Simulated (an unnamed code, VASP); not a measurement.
# Sb2Pt (Geversite) in two plane-wave programs, part 2 of 3

Wanted: the spread between two codes on one cell, functional and k mesh.  The cell comes out of the VASP series on this material, whose earlier steps may have relaxed, scaled or displaced it; both programs get it as it stands.

VASP 6.6.1 and the unnamed code.

So far: Starting point; VASP: band structure, r2SCAN with D3(BJ).

### 3. The unnamed code: band structure, r2SCAN with D3(BJ)

Level of this step: the unnamed code beside VASP: Kohn-Sham DFT, plane waves, r2SCAN with D3(BJ) (unnamed code).

The unnamed code runs on its default PAW (the set named soft_2) files.

The same cell, functional, mesh and smearing now go to the unnamed code, which takes its cutoff from its data sets.

input.yaml reads:

```yaml
crystal:
  lattice:
    - [6.4662014977, 0.0, 0.0]
    - [0.0, 6.4662014977, 0.0]
    - [0.0, 0.0, 6.4662014977]
  atoms:
    - { symbol: Pt, position: [0.0, 0.5, 0.5] }
    - { symbol: Pt, position: [0.5, 0.5, 0.0] }
    - { symbol: Pt, position: [0.5, 0.0, 0.5] }
    - { symbol: Pt, position: [0.0, 0.0, 0.0] }
    - { symbol: Sb, position: [0.375271434, 0.124728566, 0.875271434] }
    - { symbol: Sb, position: [0.124728566, 0.875271434, 0.375271434] }
    - { symbol: Sb, position: [0.875271434, 0.375271434, 0.124728566] }
    - { symbol: Sb, position: [0.624728566, 0.624728566, 0.624728566] }
    - { symbol: Sb, position: [0.624728566, 0.875271434, 0.124728566] }
    - { symbol: Sb, position: [0.875271434, 0.124728566, 0.624728566] }
    - { symbol: Sb, position: [0.124728566, 0.624728566, 0.875271434] }
    - { symbol: Sb, position: [0.375271434, 0.375271434, 0.375271434] }
hamiltonian:
  xc: r2scan
  pseudopotentials: { kind: paw }
  dispersion: d3bj
kpoints:
  mp_grid: { grid: [4, 4, 4] }
  band_path:
    path:
      - [0.0, 0.0, 0.0]
      - [0.0, 0.09091, 0.0]
      - [0.0, 0.18182, 0.0]
      - [0.0, 0.22727, 0.0]
      - [0.0, 0.31818, 0.0]
      - [0.0, 0.40909, 0.0]
      - [0.0, 0.5, 0.0]
      - [0.09091, 0.5, 0.0]
      - [0.22727, 0.5, 0.0]
      - [0.31818, 0.5, 0.0]
      - [0.45455, 0.5, 0.0]
      - [0.5, 0.5, 0.0]
      - [0.40909, 0.40909, 0.0]
      - [0.27273, 0.27273, 0.0]
      - [0.18182, 0.18182, 0.0]
      - [0.04545, 0.04545, 0.0]
      - [0.0, 0.0, 0.0]
      - [0.13636, 0.13636, 0.13636]
      - [0.22727, 0.22727, 0.22727]
      - [0.36364, 0.36364, 0.36364]
      - [0.45455, 0.45455, 0.45455]
      - [0.5, 0.5, 0.5]
      - [0.36364, 0.5, 0.36364]
      - [0.27273, 0.5, 0.27273]
      - [0.13636, 0.5, 0.13636]
      - [0.04545, 0.5, 0.04545]
      - [0.5, 0.5, 0.04545]
      - [0.5, 0.5, 0.13636]
      - [0.5, 0.5, 0.27273]
      - [0.5, 0.5, 0.36364]
      - [0.5, 0.5, 0.5]
    npoints: 1
scf:
  occupations: { method: gaussian, width: 0.05 }
  n_extra_bands: 12
output:
  forces: true
  stress: true
  eigenvalues: true
```

Command:

```console
$ dft run input.yaml --threads 4 --pin off --max-ram 9216MiB --backend cpu --events-out ev --progress --plain --runs-dir out
```

Numbers of over 12 decimals in the logs are rounded to 6 here.

What it wrote:

```text
Warning: the engine holds no damping parameters fitted to this dispersion correction and functional, so the run takes those fitted to r2scan beside the three-body term, which d3bj leaves out (hamiltonian.dispersion, under Limitations)
scf.n_extra_bands = 12 over 96 filled bands (N_el = 192.0): the run solves 108 bands
Engine: dft, aarch64-unknown-linux-gnu
Pseudopotentials: kind: paw
Pseudopotential: Pt, paw, valence charge 18, recommended cutoff 500 eV (meta_gga), Pt.paw
Pseudopotential: Sb, paw, valence charge 15, recommended cutoff 500 eV (meta_gga), Sb.paw
Functional definition: r2SCAN
  parameter k0 = 0.174
  parameter k1 = 0.065
  parameter a1 = 4.9479
  exchange = r2scan_x(k0 = k0, k1 = k1, a1 = a1)
  correlation = r2scan_c
Crystal: 12 atoms, lattice volume = 270.363 Å³
Basis set: ecut = 500 eV, 6859 PW (Γ), exchange–correlation on 192×192×192 points (64 copies of the dense FFT grid, shifted against one another)
Bands: 108, of which v1, the nominal top of the filled ones, is band 96 counted from 1 (95 counted from 0)
Symmetry: 24 space group operations
Space group: Pa-3 (ITA 205), of the structure as read, at distance tolerance 6.5e-5 Å
k-points: 11 of 64
Non-local potential: Pt, projectors of the file, l = 0: 3, l = 1: 2, l = 2: 2, l = 3: 1
Non-local potential: Sb, projectors of the file, l = 0: 2, l = 1: 2, l = 2: 2, l = 3: 2
PAW form: soft (Blöchl's): semilocal exchange-correlation on the pseudo side does not see the compensation charge
PAW frozen core: Pt, regenerated for the run's functional (the file was generated under x = pbe(κ = 0.804, μ = 0.219515), c = pbe(β = 0.066725))
PAW frozen core: Sb, regenerated for the run's functional (the file was generated under x = pbe(κ = 0.804, μ = 0.219515), c = pbe(β = 0.066725))
PAW one-centre angular grid: Pt, 590 points (default); XC on 160 Gauss nodes
PAW one-centre angular grid: Sb, 590 points (default); XC on 160 Gauss nodes
Initial density: superposition of atomic densities (neutral atoms: chi_scale 0, normalization atom), corrected by the library's trained network
Initial wavefunctions: pseudopotential atomic-orbital guess
Functional: x = r2scan, c = r2scan; τ floored in thin density (d = 2e-4 eV/Å³)
SCF iter   1: F=—  HF=-102149.726644 eV  |F-HF|=—  |Δ(HF+E_count)|=         —  Δρ=6.90e-3  dr2=1.66e-1  dr2_τ=1.20e-1  ethr=1.77e-3  ⟨swp⟩=5.9  Hψ=4417  notcnv=0  defer=2
preconditioner: auto → Kerker (q_TF=auto, 2.577 Å⁻¹)  [metal: Δε(μ)=0.038 eV  Ē_g=7.739 eV  σ=0.050 eV  W_gap=0.40  n_scr=80 (ndim 8)  ℏωp=20.2 eV  f_vac=0.000  D(μ)=3.81/eV (n_scr^D=18)]
SCF iter   2: F=—  HF=-102149.836086 eV  |F-HF|=—  |Δ(HF+E_count)|=   1.09e-1  Δρ=3.69e-3  dr2=2.72e-2  dr2_τ=5.50e-3  ethr=8.66e-5  ⟨swp⟩=2.0  Hψ=1893  notcnv=0  defer=58
SCF iter   3: F=—  HF=-102149.841367 eV  |F-HF|=—  |Δ(HF+E_count)|=   5.28e-3  Δρ=1.84e-3  dr2=9.46e-3  dr2_τ=2.78e-4  ethr=1.42e-5  ⟨swp⟩=1.0  Hψ=1130  notcnv=0  defer=58
SCF iter   4: F=—  HF=-102149.842363 eV  |F-HF|=—  |Δ(HF+E_count)|=   9.96e-4  Δρ=4.10e-4  dr2=5.51e-4  dr2_τ=8.35e-6  ethr=4.92e-6  ⟨swp⟩=2.1  Hψ=1602  notcnv=0  defer=58
SCF iter   5: F=—  HF=-102149.842531 eV  |F-HF|=—  |Δ(HF+E_count)|=   1.68e-4  Δρ=1.04e-4  dr2=2.65e-5  dr2_τ=5.79e-7  ethr=2.87e-7  ⟨swp⟩=2.0  Hψ=1562  notcnv=0  defer=58
SCF iter   6: F=—  HF=-102149.842953 eV  |F-HF|=—  |Δ(HF+E_count)|=   4.22e-4  Δρ=2.92e-5  dr2=3.05e-6  dr2_τ=1.43e-7  ethr=1.38e-8  ⟨swp⟩=3.0  Hψ=2057  notcnv=0  defer=58
SCF iter   7: F=—  HF=-102149.842953 eV  |F-HF|=—  |Δ(HF+E_count)|=   1.32e-7  Δρ=7.12e-6  dr2=1.74e-7  dr2_τ=4.57e-9  ethr=1.59e-9  ⟨swp⟩=2.0  Hψ=2010  notcnv=0  defer=58
SCF iter   8: F=-102149.842953 eV  HF=-102149.842953 eV  |F-HF|=9.75e-10  |Δ(HF+E_count)|=   1.12e-7  Δρ=2.40e-6  dr2=2.09e-8  dr2_τ=6.49e-10  ethr=5.21e-11  ⟨swp⟩=8.5  Hψ=4929  notcnv=0
SCF 1 converged in 8 iterations: F = -102149.842953 eV  dr2 = 2.09e-8
  greatest PAW one-centre occupation: 1.000 electrons in one spin orbital (limit 2), on the Pt atom at site 3 (counted from 0), in its partial waves of l = 0
NSCF: frozen V_eff on 31 k-points
SCF converged after 8 iterations
Free energy (F): -102149.842953 eV
Harris-Foulkes:  -102149.842953 eV  (|F-HF|=9.75e-10)
Internal energy: -102149.838365 eV  (E = F + TS)
E sigma→0 (E₀):  -102149.840659 eV
Entropy (-TS):   -0.004588 eV (-0.382 meV/atom)
Fermi energy:    14.312746 eV
--- Per-component energies (eV) ---
  E_band       = -2177.115536
  E_kinetic    = 4212.556817
  E_local      = -19742.237975  (includes V_loc(G=0)·N_el)
  E_nonlocal   = 3715.135475
  E_hartree    = 8473.237023
  E_xc         = -2027.078679
  E_vxc        = -2184.250634  (∫ρ·V_xc dr)
  E_paw        = -74746.878302  (= ΣΔE_a)
  E_vpaw       = -5267.141079  (= ΣTr[D̂ρ^β])
  E_aug_tail   = 0.000602  (compensation charges beyond the density's cutoff)
  E_vtau       = 142.352653  (kinetic-family band-sum trace: ∫τ·v_τ [+ j·A + Jᵃ·Aᵃ] dr)
  E_ewald      = -22034.353452
  E_disp       = -3.342193  (pairwise vdW)
  E_core_change = 3.122318  (= ΣΔE_core)
  E_smearing   = -0.004588  (= −TS)
  E_closure    = -0.000000  (closes the sum)
  Σ components = -102149.842953   (vs F -102149.842953, Δ=0.00e0)
--- Forces (eV/Å), atoms counted from 1 ---
  atom   1  Pt     0.00000000    -0.00000000     0.00000000
  atom   2  Pt     0.00000000    -0.00000000     0.00000000
  atom   3  Pt     0.00000000    -0.00000000     0.00000000
  atom   4  Pt     0.00000000    -0.00000000     0.00000000
  atom   5  Sb     0.01951225    -0.01951225     0.01951225
  atom   6  Sb    -0.01951225     0.01951225     0.01951225
  atom   7  Sb     0.01951225     0.01951225    -0.01951225
  atom   8  Sb    -0.01951225    -0.01951225    -0.01951225
  atom   9  Sb    -0.01951225     0.01951225    -0.01951225
  atom  10  Sb     0.01951225    -0.01951225    -0.01951225
  atom  11  Sb    -0.01951225    -0.01951225     0.01951225
  atom  12  Sb     0.01951225     0.01951225     0.01951225
  max |Σ_I F_I| component: 2.78e-17 eV/Å
--- Stress (GPa, compression-positive) ---
        0.159230      -0.000000       0.000000
       -0.000000       0.159230       0.000000
        0.000000       0.000000       0.159230
  P = ⅓ Tr σ = 0.1592 GPa (1.592 kbar)
--- Band table (eV; the first three rows and the last of 11) ---
  k-point 0: bands = [... 92 lower, 12.3192, 13.7141, 13.7141, 13.7141, 14.3334, 14.3334, 14.3334, 15.3761, ... 8 higher]
  k-point 1: bands = [... 92 lower, 12.6144, 13.2758, 13.3839, 14.2918, 14.6017, 14.6368, 14.7336, 15.6930, ... 8 higher]
  k-point 2: bands = [... 92 lower, 12.7422, 12.7422, 13.5350, 13.5350, 15.1570, 15.1570, 15.9354, 15.9354, ... 8 higher]
  k-point 10: bands = [... 92 lower, 13.5526, 13.5526, 13.5526, 13.5526, 14.3419, 14.3419, 14.3419, 14.3419, ... 8 higher]
```

Elapsed: 23 s, on 4 threads of Arm Neoverse V2, shared host; peak memory 1.6 GiB.

### 4. Differences

Known differences besides the PAW data sets themselves: VASP keeps PBE cores, the unnamed code makes them for the functional; the data sets hold 192 valence electrons in the unnamed code (default PAW (the set named soft_2) files) and 80 in VASP; the cutoff is 500 eV in the unnamed code and 400 eV in VASP. Total energies have different zeros and are not compared.

Compared:

```
                     quantity  unnamed  VASP  difference
               pressure (GPa)    0.16   0.02       +0.14
gap over the path points (eV)   0.026  0.027      -0.001
```

Levels at points of the path, from each program's valence-band top (eV; 4 filled, then empty):

```
k (reciprocal lattice)                                 unnamed                                    VASP
     0.000 0.000 0.000  -1.99 -0.59 -0.59 -0.59 0.03 0.03 0.03  -2.00 -0.59 -0.59 -0.59 0.03 0.03 0.03
     0.000 0.091 0.000  -2.17 -0.68 -0.66 -0.39 0.06 0.08 0.09  -2.18 -0.68 -0.66 -0.39 0.06 0.08 0.09
     0.000 0.182 0.000  -2.03 -0.84 -0.84 -0.06 0.16 0.21 0.23  -2.03 -0.84 -0.84 -0.06 0.16 0.21 0.24
     0.000 0.227 0.000   -1.81 -0.96 -0.91 0.00 0.25 0.29 0.35   -1.81 -0.96 -0.91 0.00 0.24 0.29 0.36
     0.000 0.318 0.000  -1.35 -1.26 -0.90 -0.27 0.46 0.47 0.68  -1.35 -1.26 -0.90 -0.27 0.46 0.47 0.68
     0.000 0.409 0.000  -1.61 -0.98 -0.90 -0.77 0.71 0.71 1.11  -1.61 -0.98 -0.90 -0.77 0.71 0.71 1.11
     0.000 0.500 0.000  -1.57 -1.57 -0.77 -0.77 0.85 0.85 1.63  -1.57 -1.57 -0.77 -0.77 0.85 0.85 1.63
     0.091 0.500 0.000  -1.55 -1.55 -0.78 -0.78 0.86 0.86 1.61  -1.55 -1.55 -0.78 -0.78 0.86 0.86 1.61
     0.227 0.500 0.000  -0.95 -0.95 -0.87 -0.87 1.02 1.02 1.49  -0.95 -0.95 -0.87 -0.87 1.02 1.02 1.49
     0.318 0.500 0.000  -0.96 -0.96 -0.56 -0.56 1.28 1.28 1.38  -0.96 -0.96 -0.56 -0.56 1.28 1.28 1.38
```

At this near-relaxed geometry the largest component of a force difference is 18 meV/Å. Among the levels compared (up to four filled and three empty ones at each point), filled levels agree within 9 meV and empty ones within 4 meV.

### 5. What moves the difference

The difference is large enough to ask for its cause, so further runs change the set-up of one program at a time, as the table lists.

```
                                    run  r.m.s. force difference (meV/Å)
                               as above                               15
     cores kept as stored, as VASP does                               14
The unnamed code's larger PAW set (cutoff 900 eV)                               16
```

Wall times of the further runs, in the table's order: the unnamed code 24 s and the unnamed code 67 s, on 4 threads of Arm Neoverse V2, shared host.

### 6. The unnamed code: single point, r2SCAN with D3(BJ)

With cell and atoms fixed, the geometry can't cause a difference; cores, projectors, grids and the points listed under the comparison can.

The cell comes out of the VASP series on this material, whose earlier steps may have relaxed, scaled or displaced it; both programs get it as it stands.

input.yaml, the sections that differ from step 3:

```yaml
kpoints:
  mp_grid: { grid: [5, 5, 5] }
scf:
  occupations: { method: tetrahedron }
output:
  forces: true
  stress: true
# crystal, hamiltonian: as in step 3
```

What it wrote:

```text
Warning: output.forces, output.stress, relax.cell or npt_langevin: where a Kohn–Sham band that disperses or a degenerate level is filled in part under the method tetrahedron, the forces or the stress that this run publishes need not agree with its energy (scf.occupations.method in the input reference, under Limitations); prefer a smearing scheme for the forces or the stress
[...]
k-point 0: bands = [... 92 lower, 12.3174, 13.7141, 13.7141, 13.7141, 14.3282, 14.3282, 14.3282, 15.3780, ... 17 higher]
  k-point 1: bands = [... 92 lower, 12.3617, 13.4222, 13.4358, 14.2834, 14.4978, 14.5449, 14.5832, 15.5766, ... 17 higher]
  k-point 2: bands = [... 92 lower, 12.7326, 13.2969, 13.4767, 13.5250, 14.9924, 14.9964, 15.3708, 16.2303, ... 17 higher]
  k-point 10: bands = [... 92 lower, 12.8242, 13.3281, 13.4616, 13.4616, 14.5382, 15.0992, 15.0992, 15.2224, ... 17 higher]
[key lines of the parts left out:]
SCF converged after 7 iterations
Free energy (F): -102149.813398 eV
Fermi energy:    14.283423 eV
P = ⅓ Tr σ = 0.0678 GPa (0.678 kbar)
```

Elapsed: 11 s, on 4 threads; peak memory 1.6 GiB.

The run ends at a pressure of 0.07 GPa, with forces up to 0.019 eV/Å.

### 7. VASP: single point, r2SCAN with D3(BJ)

The same cell, functional, mesh and smearing now go to VASP, with its own data sets and cutoff.

INCAR reads:

```
SYSTEM = Sb2Pt
PREC = Accurate
ENCUT = 400
EDIFF = 1E-06
NELM = 100
ISMEAR = -5
SIGMA = 0.05
LREAL = .FALSE.
ALGO = Normal
METAGGA = R2SCAN
IVDW = 12
VDW_S6 = 1
VDW_S8 = 0.78981345
VDW_A1 = 0.49484001
VDW_A2 = 5.73083694
LASPH = .TRUE.
NBANDS = 68
LORBIT = 11
LWAVE = .FALSE.
LCHARG = .FALSE.
KPAR = 4
NEDOS = 2001
```

POSCAR reads:

```
Sb2Pt
1.0
    6.4662014977      0.0000000000      0.0000000000
    0.0000000000      6.4662014977      0.0000000000
    0.0000000000      0.0000000000      6.4662014977
Pt Sb
4 8
Direct
    0.0000000000      0.5000000000      0.5000000000
    0.5000000000      0.5000000000      0.0000000000
    0.5000000000      0.0000000000      0.5000000000
    0.0000000000      0.0000000000      0.0000000000
    0.3752714340      0.1247285660      0.8752714340
    0.1247285660      0.8752714340      0.3752714340
    0.8752714340      0.3752714340      0.1247285660
    0.6247285660      0.6247285660      0.6247285660
    0.6247285660      0.8752714340      0.1247285660
    0.8752714340      0.1247285660      0.6247285660
    0.1247285660      0.6247285660      0.8752714340
    0.3752714340      0.3752714340      0.3752714340
```

KPOINTS reads:

```
Automatic mesh
0
Gamma
5 5 5
0 0 0
```

Potentials, in the order of the species: Pt and Sb (PBE family, release 64).

Command:

```console
$ mpirun -np 4 vasp_std
```

What it wrote:

```text
[banner, memory and clock lines left out]
running    4 mpi-ranks, on    1 nodes
[...]
[... a notice as in an earlier step ...]

 LDA part: xc-table for (None), standard interpolation
 POSCAR, INCAR and KPOINTS ok, starting setup
[...]
entering main loop
       N       E                     dE             d eps       ncg     rms          rms(c)
DAV:   1     0.163118753263E+02    0.16312E+02   -0.26748E+04  1496   0.842E+02
DAV:   2    -0.412225634270E+03   -0.42854E+03   -0.39753E+03  1736   0.188E+02
DAV:   3    -0.435629458522E+03   -0.23404E+02   -0.22858E+02  1768   0.466E+01
DAV:   4    -0.435903452092E+03   -0.27399E+00   -0.27323E+00  1720   0.558E+00
[...]
DAV:  12    -0.418054784292E+03    0.15055E-03   -0.28896E-04  1608   0.854E-02    0.779E-03
DAV:  13    -0.418054787712E+03   -0.34200E-05   -0.21166E-05  1676   0.150E-02    0.100E-02
DAV:  14    -0.418054787408E+03    0.30411E-06   -0.42234E-07   872   0.277E-03
   1 F= -.42139495E+03 E0= -.42139495E+03  d E =0.000000E+00
```

From OUTCAR (step 7):

```text
 Edisp (eV)   -3.34016

  Total      -0.14725    -0.14725    -0.14725     0.00000     0.00000     0.00000
  in kB      -0.87259    -0.87259    -0.87259     0.00000     0.00000     0.00000
  external pressure =       -0.87 kB  Pullay stress =        0.00 kB

 POSITION                                       TOTAL-FORCE (eV/Angst)
 -----------------------------------------------------------------------------------
      0.00000      3.23310      3.23310         0.000000      0.000000     -0.000000
      3.23310      3.23310      0.00000         0.000000      0.000000     -0.000000
      3.23310      0.00000      3.23310         0.000000      0.000000     -0.000000
      0.00000      0.00000      0.00000         0.000000      0.000000     -0.000000
      2.42658      0.80652      5.65968        -0.007384      0.007384     -0.007384
      0.80652      5.65968      2.42658         0.007384     -0.007384     -0.007384
      5.65968      2.42658      0.80652        -0.007384     -0.007384      0.007384
      4.03962      4.03962      4.03962         0.007384      0.007384      0.007384
      4.03962      5.65968      0.80652         0.007384     -0.007384      0.007384
      5.65968      0.80652      4.03962        -0.007384      0.007384      0.007384
      0.80652      4.03962      5.65968         0.007384      0.007384     -0.007384
      2.42658      2.42658      2.42658        -0.007384     -0.007384     -0.007384
 -----------------------------------------------------------------------------------
    total drift:                                0.000000     -0.000000     -0.000000

  FREE ENERGIE OF THE ION-ELECTRON SYSTEM (eV)
  ---------------------------------------------------
  free  energy   TOTEN  =      -421.3949462613 eV

  energy  without entropy=     -421.3949462613  energy(sigma->0) =     -421.39494626

[... 2 parts as in an earlier step ...]

[... 1 further part left out ...]
[key lines of the parts left out:]
E-fermi :   9.0987
```

The gap is read on the k-mesh alone, so it is an upper bound where the band edges lie off the mesh.

### 8. Differences

Both answers:

```
      quantity  unnamed  VASP  difference
pressure (GPa)    0.07  -0.09       +0.16
```

At this near-relaxed geometry the largest component of a force difference is 18 meV/Å.

### 9. What moves the difference

The difference is large enough to ask for its cause, so further runs change the set-up of one program at a time, as the table lists.

```
                                    run  r.m.s. force difference (meV/Å)
                               as above                               15
     cores kept as stored, as VASP does                               15
The unnamed code's larger PAW set (cutoff 900 eV)                               16
```

Wall times of the further runs, in the table's order: the unnamed code 11 s and the unnamed code 39 s, on 4 threads of Arm Neoverse V2, shared host.

(Part 2 of 3 ends here.)

[Lines on the potential files, build, host, timing and source positions are cut from VASP's logs without a mark.]

[Logs are printed without paths, hosts, clocks, repeated set-up lines and the standing remarks that a program may print on its own settings, such as how far it seeks lower states.]

[Hosts, paths, dates, database ids (printed as entryN), source tags and the programs' standing remarks are cut or masked in the printed files.]
